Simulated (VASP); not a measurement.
A run of VASP 6.6.1:

The input INCAR:

```
SYSTEM = Li4CuP2O8
ALGO = Normal ; EDIFF = 1E-6
ENCUT = 520 ; ISIF = 2
ISMEAR = -1 ; LASPH = .TRUE.
LCHARG = .FALSE. ; LREAL = Auto
LWAVE = .FALSE. ; NBANDS = 54
NELECT = 82.0 ; NELM = 100
PREC = Accurate ; SIGMA = 0.05
```

KPOINTS

```
k-points
0
G
  2 2 2
  0 0 0
```

File POSCAR:

```
Li4CuP2O8
1.0
    4.9748860000      0.0000000000      0.0000000000
    0.0000000000      6.2169640000      0.0000000000
   -0.0324770000      0.0000000000      5.3077260000
Li Cu P O
4 1 2 8
Direct
    1.0133480780      0.7082878395      0.2676098955
    0.4832326202      0.7556582280      0.7275055268
    0.4252886817      0.2375114284      0.6639378144
    0.9910058866      0.1999046480      0.3553687587
    0.9467301997      0.5158144715      0.7874747114
    0.9889381776     -0.0049381016      0.8361207794
    0.4905110168      0.4884216798      0.1766293136
    0.8939756894     -0.0161332766      0.1270789035
    0.2849841961     -0.0175970136      0.7932964136
    0.8632017440      0.7902249394      0.6844927564
    0.4363919741      0.6788683351      0.3325529615
    0.8083781255      0.4666264756      0.1566961068
    0.3995669180      0.4818589910      0.8960146021
    0.3828756749      0.2931977731      0.2975285461
    0.8969400656      0.2088157499      0.7258852473
```

Potentials or basis: VASP PAW LDA potentials, release 64 (Li_sv, Cu, P, O).

Run with:

```bash
$ cat potpaw_LDA.64/Li_sv/POTCAR potpaw_LDA.64/Cu/POTCAR potpaw_LDA.64/P/POTCAR potpaw_LDA.64/O/POTCAR > POTCAR
$ mpirun -np 1 vasp_std > vasp.out
```

Hardware: 1 thread of Intel(R) Xeon(R) Platinum 8559C (Emerald Rapids) (shared host).

How long does it take, and how much memory?

Run time: 85 s on 1 thread of Intel(R) Xeon(R) Platinum 8559C (Emerald Rapids), with other jobs on the host, peak memory 0.24 GiB. Counts: scf iterations 15, k points 8.
